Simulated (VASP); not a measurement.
Input of a VASP 6.6.1 run:

INCAR

```
SYSTEM = IrPt
ALGO = Normal
EDIFF = 1E-6
ENCUT = 520
GGA = PS
ISIF = 2
ISMEAR = -1
LASPH = .True.
LCHARG = .True.
LELF = .True.
LREAL = .False.
LVHAR = .True.
LWAVE = .False.
NBANDS = 16
NELM = 80
PREC = Accurate
SIGMA = 0.05
```

Contents of KPOINTS:

```
k-points
0
Gamma
  10 10 10
  0 0 0
```

Contents of POSCAR:

```
IrPt
1.0
    1.3744032838      0.7935121059      4.4401563194
   -1.3744032838      0.7935121059      4.4401563194
    0.0000000000     -1.5870242118      4.4401563194
Ir Pt
1 1
Direct
    0.0000000000      0.0000000000      0.0000000000
    0.5000000000      0.5000000000      0.5000000000
```

Potentials or basis: VASP PAW PBE potentials, release 64 (Ir, Pt).

Run with:

```bash
$ cat potpaw_PBE.64/Ir/POTCAR potpaw_PBE.64/Pt/POTCAR > POTCAR
$ mpirun -np 1 vasp_std > vasp.out
```

Question: Predict the band gap on the k mesh.

Answer: Zero (an odd number of electrons rules out a gap without spin polarisation).

Question: Estimate the pressure.

Answer: 0.1 GPa.

Caveat: the PAW data sets were made with another functional, which shifts forces and pressure a little; spin-orbit coupling is left out, which moves the levels of the heavy elements.

Cost: the PBEsol single point behind this (2 atoms in its input) took 2.7 min of wall time on one MPI rank of Intel Xeon 8259CL. The host was shared with other jobs.
